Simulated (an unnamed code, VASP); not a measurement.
# BN: VASP beside the unnamed code, part 2 of 2

One calculation is typed for both programs; each brings its own data sets. How far apart do they land? The cell is taken from a series of runs on this material, whose earlier steps may have relaxed, scaled, displaced or heated it; both programs get it as it stands.

VASP 6.6.1 and the unnamed code.

So far: The structure; VASP: dielectric response, PBEsol.

## 3. The unnamed code: dielectric response, PBEsol

Level of this step: the unnamed code beside VASP: Kohn-Sham DFT, plane waves, PBEsol (unnamed code).

The unnamed code runs on its default PAW (the set named soft_2) files.

The same cell, functional and mesh now go to the unnamed code, which takes its cutoff from its data sets.

input.yaml reads:

```yaml
crystal:
  lattice:
    - [2.5005092568, 0.0, 0.0]
    - [-1.2502546284, 2.1655045388, 0.0]
    - [0.0, 0.0, 6.4179624104]
  atoms:
    - { symbol: "N", position: [0.6666666667, 0.3333333333, 0.25] }
    - { symbol: "N", position: [0.3333333333, 0.6666666667, 0.75] }
    - { symbol: B, position: [0.6666666667, 0.3333333333, 0.75] }
    - { symbol: B, position: [0.3333333333, 0.6666666667, 0.25] }
kpoints:
  mp_grid: { grid: [10, 10, 4] }
scf:
  occupations: { method: fixed }
hamiltonian:
  xc: pbesol
  pseudopotentials: { kind: paw }
dielectric: {}
```

Run with:

```
$ dft run input.yaml --threads 4 --pin off --max-ram 8192MiB --backend cpu --events-out ev --progress --plain --runs-dir out
```

Numbers of over 12 decimals in the logs are rounded to 6 here.

Output:

```text
Engine: dft, aarch64-unknown-linux-gnu
Pseudopotentials: kind: paw
Pseudopotential: N, paw, valence charge 5, recommended cutoff 420 eV (normal), N.paw
Pseudopotential: B, paw, valence charge 3, recommended cutoff 420 eV (normal), B.paw
Functional definition: PBEsol
  exchange = pbesol_x
  correlation = pbesol_c
Crystal: 4 atoms, lattice volume = 34.752 Å³
Basis set: ecut = 420 eV, 663 PW (Γ), exchange–correlation on 36×36×96 points (8 copies of the dense FFT grid, shifted against one another)
Bands: 12, of which v1, the nominal top of the filled ones, is band 8 counted from 1 (7 counted from 0)
Symmetry: 24 space group operations
k-points: 117 of 400 (irreducible under 2 space group operations, time reversal used)
Non-local potential: N, projectors of the file, l = 0: 2, l = 1: 2, l = 2: 1
Non-local potential: B, projectors of the file, l = 0: 2, l = 1: 2, l = 2: 1
PAW form: soft (Blöchl's): semilocal exchange-correlation on the pseudo side does not see the compensation charge
PAW frozen core: N, regenerated for the run's functional, and the local potential with it (the file was generated under x = pbe(κ = 0.804, μ = 0.219515), c = pbe(β = 0.066725))
PAW frozen core: B, regenerated for the run's functional, and the local potential with it (the file was generated under x = pbe(κ = 0.804, μ = 0.219515), c = pbe(β = 0.066725))
PAW one-centre angular grid: N, 110 points (default); XC on 64 Gauss nodes
PAW one-centre angular grid: B, 110 points (default); XC on 64 Gauss nodes
Initial density: superposition of atomic densities (neutral atoms: chi_scale 0, normalization atom), corrected by the library's trained network
Initial wavefunctions: pseudopotential atomic-orbital guess
Functional: x = pbesol(κ = 0.804, μ = 0.123457), c = pbesol(β = 0.046)
SCF iter   1: F=—  HF=-1067.548482 eV  |F-HF|=—  |Δ(HF+E_count)|=         —  Δρ=8.47e-3  dr2=2.26e-2  ethr=1.77e-3  ⟨swp⟩=5.0  Hψ=7220  notcnv=0  defer=189
preconditioner: auto → none  [insulator: Δε(μ)=3.975 eV  Ē_g=15.788 eV  n_scr=4 (ndim 8)  ℏωp=25.2 eV  f_vac=0.015  ε∞_Penn≈3.5]
SCF iter   2: F=—  HF=-1067.543020 eV  |F-HF|=—  |Δ(HF+E_count)|=   5.46e-3  Δρ=2.94e-3  dr2=2.12e-3  ethr=1.41e-4  ⟨swp⟩=2.7  Hψ=3392  notcnv=0  defer=234
SCF iter   3: F=—  HF=-1067.542556 eV  |F-HF|=—  |Δ(HF+E_count)|=   4.64e-4  Δρ=8.18e-4  dr2=1.62e-4  ethr=1.32e-5  ⟨swp⟩=2.1  Hψ=2389  notcnv=0  defer=234
SCF iter   4: F=—  HF=-1067.542646 eV  |F-HF|=—  |Δ(HF+E_count)|=   9.02e-5  Δρ=1.41e-4  dr2=3.31e-6  ethr=1.01e-6  ⟨swp⟩=2.8  Hψ=2548  notcnv=0  defer=234
SCF iter   5: F=—  HF=-1067.542653 eV  |F-HF|=—  |Δ(HF+E_count)|=   6.34e-6  Δρ=1.40e-5  dr2=3.39e-8  ethr=2.07e-8  ⟨swp⟩=2.0  Hψ=2120  notcnv=0  defer=20
SCF iter   6: F=—  HF=-1067.542654 eV  |F-HF|=—  |Δ(HF+E_count)|=   1.04e-6  Δρ=1.10e-6  dr2=2.32e-10  ethr=2.12e-10  ⟨swp⟩=2.0  Hψ=2299  notcnv=0  defer=3
SCF iter   7: F=-1067.542654 eV  HF=-1067.542654 eV  |F-HF|=2.27e-12  |Δ(HF+E_count)|=  8.97e-10  Δρ=8.87e-8  dr2=1.31e-12  ethr=1.00e-12  ⟨swp⟩=3.9  Hψ=4898  notcnv=0
SCF 1 converged in 7 iterations: F = -1067.542654 eV  dr2 = 1.31e-12
  greatest PAW one-centre occupation: 0.796 electrons in one spin orbital (limit 2), on the N atom at site 1 (counted from 0), in its partial waves of l = 0
NSCF: frozen V_eff on 2 k-points
DFPT response loops at Γ: preconditioner auto → Resta (q_TF=auto, 2.397 Å⁻¹)  ε∞=3.8 (no band partly filled); β = 1.00, the filter's whole step (`scf.mixing.beta` (0.50) is not read by the response loops at its default; to damp them type it under 1.00, their step now; it binds the ground state too); Broyden in place of MSR1
── the response to a field inside a basis, on 10×10×4 k-points: an SCF that follows is theirs, and a resumed run solves both again ──
Bands: 9, of which v1, the nominal top of the filled ones, is band 8 counted from 1 (7 counted from 0)
k-points: 60 of 400 (irreducible under 8 space group operations)
Initial density: handed on by an earlier stage of this run
Initial wavefunctions: pseudopotential atomic-orbital guess (no wavefunctions were taken with the density)
Eigensolver: Dense (60 Hₖ)
SCF iter   1: F=—  HF=-1067.546997 eV  |F-HF|=—  |Δ(HF+E_count)|=         —  Δρ=3.99e-4  dr2=7.75e-6  ethr=1.00e-1
preconditioner: auto → none  [insulator: Δε(μ)=4.230 eV  Ē_g=13.191 eV  n_scr=4 (ndim 8)  ℏωp=25.2 eV  f_vac=0.007  ε∞_Penn≈4.6]
SCF iter   2: F=—  HF=-1067.547001 eV  |F-HF|=—  |Δ(HF+E_count)|=   4.13e-6  Δρ=1.89e-4  dr2=1.94e-6  ethr=4.84e-8
SCF iter   3: F=—  HF=-1067.547003 eV  |F-HF|=—  |Δ(HF+E_count)|=   1.87e-6  Δρ=6.27e-5  dr2=6.12e-7  ethr=1.21e-8
SCF iter   4: F=-1067.547002 eV  HF=-1067.547002 eV  |F-HF|=1.36e-9  |Δ(HF+E_count)|=   7.97e-8  Δρ=5.79e-6  dr2=3.70e-9  ethr=3.83e-9
SCF 1 converged in 4 iterations: F = -1067.547002 eV  dr2 = 3.70e-9
  greatest PAW one-centre occupation: 0.795 electrons in one spin orbital (limit 2), on the N atom at site 1 (counted from 0), in its partial waves of l = 0
DFPT response loops at Γ: mixed as the last ones told, above
SCF converged after 7 iterations
Free energy (F): -1067.542654 eV
Harris-Foulkes:  -1067.542654 eV  (|F-HF|=2.27e-12)
Internal energy: -1067.542654 eV  (E = F + TS)
E sigma→0 (E₀):  -1067.542654 eV
Fermi energy:    5.112497 eV
--- Per-component energies (eV) ---
  E_band       = -33.090230
  E_kinetic    = 366.172380
  E_local      = -658.169575  (includes V_loc(G=0)·N_el)
  E_nonlocal   = 116.116795
  E_hartree    = 208.225884
  E_xc         = -182.658892
  E_vxc        = -227.642366  (∫ρ·V_xc dr)
  E_paw        = -397.919722  (= ΣΔE_a)
  E_vpaw       = -46.019444  (= ΣTr[D̂ρ^β])
  E_aug_tail   = 0.000190  (compensation charges beyond the density's cutoff)
  E_ewald      = -519.395333
  E_core_change = 0.085620  (= ΣΔE_core)
  E_smearing   = -0.000000  (= −TS)
  E_closure    = -0.000000  (closes the sum)
  Σ components = -1067.542654   (vs F -1067.542654, Δ=0.00e0)
--- Band table (eV; the first three rows and the last of 117) ---
  k-point 0: bands = [... 4 lower, 3.7446, 3.7446, 3.7980, 3.7980, 10.3317, 15.6473, 16.5905, 16.5905]
  k-point 1: bands = [... 4 lower, 3.7524, 3.7524, 3.7893, 3.7893, 11.1190, 14.7832, 16.6137, 16.6137]
  k-point 2: bands = [... 4 lower, 3.7712, 3.7712, 3.7712, 3.7712, 12.9310, 12.9310, 16.6716, 16.6716]
  k-point 116: bands = [... 4 lower, -0.5990, -0.5354, 3.3611, 4.4668, 10.3689, 11.0227, 16.1224, 17.3637]
--- Dielectric response (ions clamped): 3 representative field directions + reference, inside a basis on a mesh of 400 k-points (Σ response iterations 12) ---
  ε∞ (high-frequency dielectric tensor):
        4.920366     0.000000     0.000000
        0.000000     4.920366    -0.000000
        0.000000    -0.000000     2.917890
  Born effective charges Z* (e; rows j = field, columns β = displacement):
    site 0:
        -2.71400   -0.00000   -0.00000
         0.00000   -2.71400    0.00000
        -0.00000    0.00000   -0.82536
    site 1:
        -2.71400    0.00000   -0.00000
        -0.00000   -2.71400    0.00000
        -0.00000   -0.00000   -0.82536
    site 2:
         2.71400   -0.00000    0.00000
         0.00000    2.71400   -0.00000
         0.00000   -0.00000    0.82536
    site 3:
         2.71400    0.00000    0.00000
         0.00000    2.71400   -0.00000
         0.00000   -0.00000    0.82536
  Z* charge neutrality: 2.117e-3 e pre-enforcement
  solved inside a basis spanned on kpoints, on 10×10×4 k-points, its susceptibility summed on 16×16×6: ε∞ is read to err by 1.4e-2, Z* by 9.9e-3 e (field_mesh: kpoints solves on kpoints); Z* is corrected for what the basis lacks
```

The job ended after 11 s (4 threads of Arm Neoverse V1, shared host; peak memory 0.47 GiB).

## 4. Comparison

Known differences besides the potentials themselves: fixed occupations in the unnamed code, narrow Gaussian smearing in VASP; VASP's response is taken on the typed mesh, the unnamed code refines its own for the field response alone; the cutoff is 420 eV in the unnamed code and 520 eV in VASP; the unnamed code makes its cores anew for this functional, VASP keeps those of its PBE data sets. Total energies have different zeros and are not compared.

Both answers:

| quantity | unnamed code | VASP | difference |
| --- | --- | --- | --- |
| ε∞ xx | 4.92 | 4.93 | -0.17 % |
| ε∞ yy | 4.92 | 4.93 | -0.17 % |
| ε∞ zz | 2.92 | 2.92 | -0.07 % |

## 5. Outcome

* difference in ε∞ xx (dielectric response, PBEsol): -0.17 %

In words: The difference in ε∞ xx is -0.17 % (dielectric response, PBEsol), within the 5 % picked in this series as the mark of a large difference. Such differences can come from data sets, numerical settings and the points named under the comparisons, not from the functional's error against experiment.

[Lines on the potential files, build, host, timing and source positions are cut from VASP's logs without a mark.]

[Logs are printed without paths, hosts, clocks, repeated set-up lines and the standing remarks that a program may print on its own settings, such as how far it seeks lower states.]

[Hosts, paths, dates, database ids (printed as entryN), source tags and the programs' standing remarks are cut or masked in the printed files.]

[VASP runs that did not converge can be left out without a line of their own.]
